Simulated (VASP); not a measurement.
Input of a VASP 6.6.1 run:

The input INCAR:

```
PREC = Accurate
ENCUT = 520
EDIFF = 1E-8
ISMEAR = -1
SIGMA = 0.05
LREAL = False
LASPH = True
NELM = 100
ALGO = Fast
ISIF = 2
LWAVE = False
LCHARG = False
GGA = PS
LEFG = True
NBANDS = 15
```

The input KPOINTS:

```
Automatic mesh
0
Gamma
  10 10 10
```

The input POSCAR:

```
LaAs
1.0
    0.0000000000      3.0990845977      3.0990845977
    3.0990845977      0.0000000000      3.0990845977
    3.0990845977      3.0990845977      0.0000000000
La As
1 1
Direct
    0.0000000000      0.0000000000      0.0000000000
    0.5000000000      0.5000000000      0.5000000000
```

Potentials or basis: VASP PAW PBE potentials, release 64 (La, As).

Run with:

```sh
$ cat potpaw_PBE.64/La/POTCAR potpaw_PBE.64/As/POTCAR > POTCAR
$ mpirun -np 1 vasp_std > vasp.out
```

Task: Estimate the pressure.

Result: -2.8 GPa.

Task: Estimate the band gap on the k mesh.

Result: None (metal or under the smearing width).

Electric field gradients, principal values (V/Å²):
```csv
atom,Vxx,Vyy,Vzz
1 La,0.000,0.000,0.000
2 As,0.000,0.000,0.000
```

Caveat: the PAW data sets were made with another functional, which shifts forces and pressure a little. The run has no spin-orbit coupling, so splittings on La are missing.

Timing: the VASP run behind this (2 atoms in its input) took 5.1 min on one MPI rank of Intel Xeon Platinum 8375C (Ice Lake). The host was shared, so the time is rough.
